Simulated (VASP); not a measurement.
# Na3In (Fm-3m) in VASP: settings compared

Aim: see how the results for Na3In move with the level of theory and the settings. Levels: LDA, PBEsol. Tasks: relaxation of cell and atoms.

All numbers are computed with VASP 6.6.1; they aren't measurements. Logs are shortened: lines on timing, memory, paths and dates and some standing lists are left out, and cuts for length are marked.

## Step 1: The cell of the first run

It takes space group Fm-3m (No. 225, cubic). The conventional cell has a = 7.781 Å, b = 7.781 Å, c = 7.781 Å, α = 90.00°, β = 90.00°, γ = 90.00°. Within 4.4 Å of Na (site symmetry -43m) lie 10 Na at 3.37 to 3.89 Å and 4 In at 3.37 Å. Na (site symmetry m-3m) has 8 Na at 3.37 Å and 6 In at 3.89 Å within 4.4 Å. In (site symmetry m-3m) has 14 Na at 3.37 to 3.89 Å within 4.4 Å.

## Step 2: Relaxation of cell and atoms, LDA

Contents of INCAR:

```
SYSTEM = Na3In
ALGO     = Normal         ! electronic algorithm
EDIFF    = 1E-7           ! SCF threshold, eV
EDIFFG   = -0.02          ! ionic threshold
ENCUT    = 500            ! plane-wave cutoff, eV
GGA      = CA             ! functional
GGA_COMPAT= .False.      
IBRION   = 2              ! ionic algorithm
ISIF     = 3              ! what is computed and relaxed
ISMEAR   = -1             ! smearing method
LASPH    = .True.         ! aspherical terms in the spheres
LCHARG   = .False.        ! write CHGCAR
LREAL    = .False.        ! projectors in reciprocal space
LWAVE    = .False.        ! write WAVECAR
NELM     = 120            ! most SCF steps
NELMIN   = 4            
NSW      = 80             ! ionic steps
PREC     = Accurate       ! precision mode
SIGMA    = 0.1            ! smearing width, eV
```

Contents of KPOINTS:

```
k-points
0
Gamma
  6 6 6
  0 0 0
```

Contents of POSCAR:

```
Na3In
1.0
    0.0000000000      3.8904590000      3.8904590000
    3.8904590000      0.0000000000      3.8904590000
    3.8904590000      3.8904590000      0.0000000000
Na In
3 1
Direct
    0.2500000000      0.2500000000      0.2500000000
    0.7500000000      0.7500000000      0.7500000000
    0.5000000000      0.5000000000      0.5000000000
    0.0000000000      0.0000000000      0.0000000000
```

Potentials or basis: VASP PAW LDA potentials, release 64 (Na_pv, In_d).

Run with:

```
$ cat potpaw_LDA.64/Na_pv/POTCAR potpaw_LDA.64/In_d/POTCAR > POTCAR
$ mpirun -np 1 vasp_std > vasp.out
```

OUTCAR:

```text
SYSTEM = Na3In
   EDIFF = 1E-7
   EDIFFG = -0.02
   ENCUT = 500
   GGA = CA
   IBRION = 2
   ISIF = 3
   ISMEAR = -1
   LASPH = .True.
   LREAL = .False.
   NELM = 120
   NELMIN = 4
   NSW = 80
   PREC = Accurate

 ion  position               nearest neighbor table
   1  0.250  0.250  0.250-   4 3.37   4 3.37   4 3.37   4 3.37
   2  0.750  0.750  0.750-   4 3.37   4 3.37   4 3.37   4 3.37
   3  0.500  0.500  0.500-
   4  0.000  0.000  0.000-   2 3.37   2 3.37   2 3.37   1 3.37   2 3.37   1 3.37   1 3.37   1 3.37

  LATTYP: Found a face centered cubic cell.
 ALAT       =     7.7809180000

  Lattice vectors:

 A1 = (   0.0000000000,   3.8904590000,   3.8904590000)
 A2 = (   3.8904590000,   0.0000000000,   3.8904590000)
 A3 = (   3.8904590000,   3.8904590000,   0.0000000000)

Analysis of symmetry for initial positions (statically):
=====================================================================
 Subroutine PRICEL returns:
 Original cell was already a primitive cell.

 Routine SETGRP: Setting up the symmetry group for a
 face centered cubic supercell.

 Subroutine GETGRP returns: Found 48 space group operations
 (whereof 48 operations were pure point group operations)
 out of a pool of 48 trial point group operations.

The static configuration has the point symmetry O_h .

Analysis of symmetry for dynamics (positions and initial velocities):
=====================================================================
 Subroutine PRICEL returns:
 Original cell was already a primitive cell.

 Routine SETGRP: Setting up the symmetry group for a
 face centered cubic supercell.

 Subroutine GETGRP returns: Found 48 space group operations
 (whereof 48 operations were pure point group operations)
 out of a pool of 48 trial point group operations.

The dynamic configuration has the point symmetry O_h .

 Subroutine INISYM returns: Found 48 space group operations
 (whereof 48 operations are pure point group operations),
 and found     1 'primitive' translations

----------------------------------------------------------------------------------------

                                     Primitive cell

  volume of cell :     117.7694

  direct lattice vectors                    reciprocal lattice vectors
     0.000000000  3.890459000  3.890459000    -0.128519540  0.128519540  0.128519540
     3.890459000  0.000000000  3.890459000     0.128519540 -0.128519540  0.128519540
     3.890459000  3.890459000  0.000000000     0.128519540  0.128519540 -0.128519540

  length of vectors
     5.501939882  5.501939882  5.501939882     0.222602373  0.222602373  0.222602373

  position of ions in fractional coordinates (direct lattice)
     0.250000000  0.250000000  0.250000000
     0.750000000  0.750000000  0.750000000
     0.500000000  0.500000000  0.500000000
     0.000000000  0.000000000  0.000000000

  ion indices of the primitive-cell ions
   primitive index   ion index
                 1           1
                 2           2
                 3           3
                 4           4

----------------------------------------------------------------------------------------

 KPOINTS: k-points

Automatic generation of k-mesh.
 Grid dimensions read from file:
 generate k-points for:    6    6    6

 Generating k-lattice:

  Cartesian coordinates                     Fractional coordinates (reciprocal lattice)
    -0.021419923  0.021419923  0.021419923     0.166666667  0.000000000  0.000000000
     0.021419923 -0.021419923  0.021419923     0.000000000  0.166666667  0.000000000
     0.021419923  0.021419923 -0.021419923     0.000000000  0.000000000  0.166666667

  Length of vectors
     0.037100395  0.037100395  0.037100395

  Shift w.r.t. Gamma in fractional coordinates (k-lattice)
     0.000000000  0.000000000  0.000000000

 Subroutine IBZKPT returns following result:
 ===========================================

 Found     16 irreducible k-points:

 Following reciprocal coordinates:
            Coordinates               Weight
  0.000000  0.000000  0.000000      1.000000
  0.166667  0.000000  0.000000      8.000000
  0.333333  0.000000  0.000000      8.000000
  0.500000  0.000000  0.000000      4.000000
  0.166667  0.166667  0.000000      6.000000
  0.333333  0.166667  0.000000     24.000000
[... 8 lines left out ...]
 -0.333333  0.333333  0.166667     24.000000
 -0.333333  0.500000  0.166667     12.000000
   k-points           NKPTS =     16   k-points in BZ     NKDIM =     16   number of bands    NBANDS=     21
   number of dos      NEDOS =    301   number of ions     NIONS =      4
   total plane-waves  NPLWV =  64000
   dimension x,y,z NGX =    40 NGY =   40 NGZ =   40
   dimension x,y,z NGXF=    80 NGYF=   80 NGZF=   80
   ions per type =               3   1
   NGX,Y,Z   is equivalent  to a cutoff of  12.09, 12.09, 12.09 a.u.
   NGXF,Y,Z  is equivalent  to a cutoff of  24.17, 24.17, 24.17 a.u.
 SYSTEM =  Na3In
   PREC   = accura    normal or accurate (medium, high low for compatibility)
   ISTART =      0    job   : 0-new  1-cont  2-samecut
   ICHARG =      2    charge: 1-file 2-atom 10-const
   ISPIN  =      1    spin polarized calculation?
   LNONCOLLINEAR =      F non collinear calculations
   LSORBIT =      F    spin-orbit coupling
   LASPH  =      T    aspherical Exc in radial PAW
   ENCUT  =  500.0 eV  36.75 Ry    6.06 a.u.  10.03 10.03 10.03*2*pi/ulx,y,z
   NELM   =    120;   NELMIN=  4; NELMDL= -5     # of ELM steps
   EDIFF  = 0.1E-06   stopping-criterion for ELM
   LREAL  =      F    real-space projection
   EDIFFG = -.2E-01   stopping-criterion for IOM
   NSW    =     80    number of steps for IOM
   IBRION =      2    ionic relax: 0-MD 1-quasi-New 2-CG
   NFREE  =      1    steps in history (QN), initial steepest desc. (CG)
   ISIF   =      3    stress and relaxation
   ISYM   =      2    0-nonsym 1-usesym 2-fastsym
   POTIM  = 0.5000    time-step for ionic-motion
   TEBEG  =    0.0;   TEEND  =   0.0 temperature during run
   PSTRESS=    0.0 pullay stress
   NELECT =      34.0000    total number of electrons
   NUPDOWN=      -1.0000    fix difference up-down
   EMIN   =  10.00;   EMAX   =-10.00  energy-range for DOS
   EFERMI =   0.00;   METHOD = LEGACY
   ISMEAR =    -1;   SIGMA  =   0.10  broadening in eV -4-tet -1-fermi 0-gaus
   EFERMI_NEDOS =   21; number of points for ismear=-14 and -15
   IALGO  =     38    algorithm
   IMIX   =      4    mixing-type and parameters
     AMIX     =   0.40;   BMIX     =  1.00
     AMIX_MAG =   1.60;   BMIX_MAG =  1.00
  volume/ion in A,a.u.               =      29.44       198.69
  Fermi-wavevector in a.u.,A,eV,Ry     =   1.081991  2.044666 15.928401  1.170704
  Thomas-Fermi vector in A             =   2.218021
   LORBIT       =      0    0 simple, 1 ext, 2 COOP (PROOUT), +10 PAW based schemes
   GGA     = CA    functional components
   LHFCALC =     F    Hartree Fock is set to
   AEXX    =    0.0000 exact exchange contribution
   IVDW    =     0    specifies the selected vdW correction
   LEPSILON=     F    determine dielectric tensor
   LRPA    =     F    only Hartree local field effects (RPA)
 conjugate gradient relaxation of ions
 non-spin polarized calculation
  energy-cutoff  :      500.00
  volume of cell :      117.77
 maximum number of plane-waves:      3024
   NGX = 21   NGY = 21   NGZ = 21

--------------------------------------- Ionic step        1  -------------------------------------------

 number of electron      34.0000006 magnetization

 Free energy of the ion-electron system (eV)
  ---------------------------------------------------
  ext. energy  EPLUGINS =         0.00000000
  ---------------------------------------------------
  free energy    TOTEN  =        -7.82297654 eV

  energy without entropy =       -7.74363258  energy(sigma->0) =       -7.78330456

------------------------ aborting loop because EDIFF is reached ----------------------------------------

  FORCE on cell =-STRESS in cart. coord.  units (eV):
  Direction    XX          YY          ZZ          XY          YZ          ZX
  --------------------------------------------------------------------------------------
  -------------------------------------------------------------------------------------
  Total       -0.9510102     -0.9510102     -0.9510102      0.0000000      0.0000000      0.0000000
  in kB      -12.9378828    -12.9378828    -12.9378828      0.0000000      0.0000000      0.0000000
  external PRESSURE =     -12.9378828 kB  Pullay stress =       0.0000000 kB

 VOLUME and BASIS-vectors are now :
 -----------------------------------------------------------------------------
  energy-cutoff  :      500.00
  volume of cell :      117.77
      direct lattice vectors                 reciprocal lattice vectors
     0.000000000  3.890459000  3.890459000    -0.128519540  0.128519540  0.128519540
     3.890459000  0.000000000  3.890459000     0.128519540 -0.128519540  0.128519540
     3.890459000  3.890459000  0.000000000     0.128519540  0.128519540 -0.128519540
[... 115 lines left out ...]
 POSITION                                       TOTAL-FORCE (eV/Angst)
 -----------------------------------------------------------------------------------
      1.86034      1.86034      1.86034         0.000000      0.000000      0.000000
      5.58102      5.58102      5.58102        -0.000000     -0.000000     -0.000000
      3.72068      3.72068      3.72068         0.000000     -0.000000      0.000000
      0.00000      3.72068      3.72068         0.000000     -0.000000      0.000000
 -----------------------------------------------------------------------------------
    total drift:                               -0.000000     -0.000000      0.000000

  FREE ENERGIE OF THE ION-ELECTRON SYSTEM (eV)
  ---------------------------------------------------
  free  energy   TOTEN  =        -7.8580270751 eV

  energy  without entropy=       -7.7800704128  energy(sigma->0) =       -7.81904874

--------------------------------------- Ionic step        5  -------------------------------------------

 number of electron      33.9999996 magnetization

 Free energy of the ion-electron system (eV)
  ---------------------------------------------------
  ext. energy  EPLUGINS =         0.00000000
  ---------------------------------------------------
  free energy    TOTEN  =        -7.86858399 eV

  energy without entropy =       -7.79029345  energy(sigma->0) =       -7.82943872

 E-fermi :   2.2874     XC(G=0):  -8.3784

 val. band max:        2.2490008385   @ k =   0.5000   0.3333   0.0000
 cond. band min:       2.3086263707   @ k =   0.5000   0.3333   0.1667
 fundamental gap:      0.0596255322
 Fermi energy:         2.2874161740

 k-point     1 :       0.0000    0.0000    0.0000
  band No.  band energies     occupation
      1     -22.4429      2.00000
      2     -22.4429      2.00000
      3     -22.4429      2.00000
      4     -22.0412      2.00000
      5     -22.0412      2.00000
      6     -22.0412      2.00000
[... 13 lines left out ...]
     20       5.9074      0.00000
     21       5.9074      0.00000
[... 380 lines left out ...]
 POSITION                                       TOTAL-FORCE (eV/Angst)
 -----------------------------------------------------------------------------------
      1.88830      1.88830      1.88830         0.000000      0.000000      0.000000
      5.66491      5.66491      5.66491        -0.000000     -0.000000      0.000000
      3.77661      3.77661      3.77661         0.000000      0.000000     -0.000000
      0.00000      0.00000      0.00000         0.000000      0.000000     -0.000000
 -----------------------------------------------------------------------------------
    total drift:                               -0.000000      0.000000      0.000000

  FREE ENERGIE OF THE ION-ELECTRON SYSTEM (eV)
  ---------------------------------------------------
  free  energy   TOTEN  =        -7.8685839877 eV

  energy  without entropy=       -7.7902934484  energy(sigma->0) =       -7.82943872

 reached required accuracy - stopping structural energy minimisation
```

It took 1.9 min on 1 thread of Intel Xeon Platinum 8259CL at 2.50GHz (Skylake/Cascade Lake), shared host; peak memory 0.21 GiB.

What came out:

```
Free energy                           : -7.8686 eV
Relaxed volume                        : 26.93 Å³/atom
Relaxed cell                          : a = 5.341 Å, b = 5.341 Å, c = 5.341 Å, α = 60.00°, β = 60.00°, γ = 60.00°
Space group after relaxing (to 0.1 Å) : Fm-3m (No. 225)
Energy gained by relaxing             : 11.4 meV/atom
Ionic steps                           : 5
Pressure after relaxing               : 0.0 GPa
Band gap on the k mesh                : zero (bands 17 and 18 overlap by 2.12 eV)
```

Step by step:
| step | energy change (eV) | largest force (eV/Å) | pressure (GPa) | volume (Å³) |
| --- | --- | --- | --- | --- |
| 1 | 0.0000 | 0.0000 | -1.29 | 117.77 |
| 2 | -0.0275 | 0.0000 | -0.84 | 113.76 |
| 3 | -0.0423 | 0.0000 | -0.37 | 110.10 |
| 4 | -0.0351 | 0.0000 | 0.80 | 103.01 |
| 5 | -0.0456 | 0.0000 | -0.04 | 107.73 |

Final structure:
```
Na In
1.0
     0.00000    3.77661    3.77661
     3.77661    0.00000    3.77661
     3.77661    3.77661    0.00000
Na In
3 1
Cartesian
  1.8883 1.8883 1.8883
  5.6649 5.6649 5.6649
  3.7766 3.7766 3.7766
  0.0000 0.0000 0.0000
```

Levels at points of the mesh, in eV from the Fermi level:
```
           k point  band 14  band 15  band 16  band 17  band 18  band 19
(0.00, 0.00, 0.00)   -14.23    -6.10     1.23     1.23     1.23     1.63
(0.50, 0.00, 0.00)   -14.23    -5.16    -2.47     0.80     0.80     2.13
(0.50, 0.50, 0.00)   -14.23    -4.86    -2.00    -0.21    -0.21     0.58
```

Caveat: spin-orbit coupling is left out, which moves the levels of the heavy elements.

## Step 3: Relaxation of cell and atoms, PBEsol

Contents of INCAR:

```
PREC     = Accurate       # precision mode
ENCUT    = 500            # plane-wave cutoff, eV
EDIFF    = 1E-7           # SCF threshold, eV
ISMEAR   = -1             # smearing method
SIGMA    = 0.1            # smearing width, eV
LREAL    = False          # projectors in reciprocal space
LASPH    = True           # aspherical terms in the spheres
NELM     = 120            # most SCF steps
ALGO     = Normal         # electronic algorithm
ISIF     = 3              # what is computed and relaxed
LWAVE    = False          # write WAVECAR
LCHARG   = False          # write CHGCAR
GGA      = PS             # functional
IBRION   = 2              # ionic algorithm
NSW      = 80             # ionic steps
EDIFFG   = -0.02          # ionic threshold
GGA_COMPAT= False        
NELMIN   = 4
```

Contents of KPOINTS:

```
Automatic mesh
0
Gamma
  6 6 6
```

POSCAR is that of step 2.

Potentials or basis: VASP PAW PBE potentials, release 64 (Na_pv, In_d).

Run with:

```
$ cat potpaw_PBE.64/Na_pv/POTCAR potpaw_PBE.64/In_d/POTCAR > POTCAR
$ mpirun -np 1 vasp_std > vasp.out
```

Wall time 72 s (1 thread of Intel Xeon Platinum 8259CL at 2.50GHz (Skylake/Cascade Lake), shared host); peak memory 0.26 GiB.

It converged, with:

```
Free energy                           : -7.3761 eV
Relaxed volume                        : 29.14 Å³/atom
Relaxed cell                          : a = 5.483 Å, b = 5.483 Å, c = 5.483 Å, α = 60.00°, β = 60.00°, γ = 60.00°
Space group after relaxing (to 0.1 Å) : Fm-3m (No. 225)
Energy gained by relaxing             : 0.3 meV/atom
Ionic steps                           : 3
Pressure after relaxing               : -0.1 GPa
Band gap on the k mesh                : zero (bands 17 and 18 overlap by 2.03 eV)
```

The path:
| step | energy change (eV) | largest force (eV/Å) | pressure (GPa) | volume (Å³) |
| --- | --- | --- | --- | --- |
| 1 | 0.0000 | 0.0000 | -0.21 | 117.77 |
| 2 | -0.0007 | 0.0000 | -0.14 | 117.11 |
| 3 | -0.0011 | 0.0000 | -0.07 | 116.55 |

Final structure:
```
CELL_PARAMETERS angstrom
0.00000 3.87697 3.87697
3.87697 0.00000 3.87697
3.87697 3.87697 0.00000
ATOMIC_POSITIONS crystal
Na 0.25000 0.25000 0.25000
Na 0.75000 0.75000 0.75000
Na 0.50000 0.50000 0.50000
In 0.00000 0.00000 0.00000
```

Levels at points of the mesh, in eV from the Fermi level:
```tsv
k point	band 12	band 13	band 14	band 15	band 16	band 17	band 18	band 19	band 20	band 21
(0.00, 0.00, 0.00)	-14.25	-14.24	-14.24	-5.87	1.19	1.19	1.19	1.34	3.44	3.44
(0.50, 0.00, 0.00)	-14.25	-14.24	-14.24	-5.03	-2.34	0.77	0.77	1.92	2.86	2.86
(0.50, 0.50, 0.00)	-14.25	-14.24	-14.24	-4.76	-1.89	-0.20	-0.20	0.52	1.90	6.33
```

Caveat: the PAW data sets were made with another functional, which shifts forces and pressure a little; spin-orbit coupling is left out, which moves the levels of the heavy elements.

The gap in the log of VASP goes by the Fermi energy; the results here count the filled bands.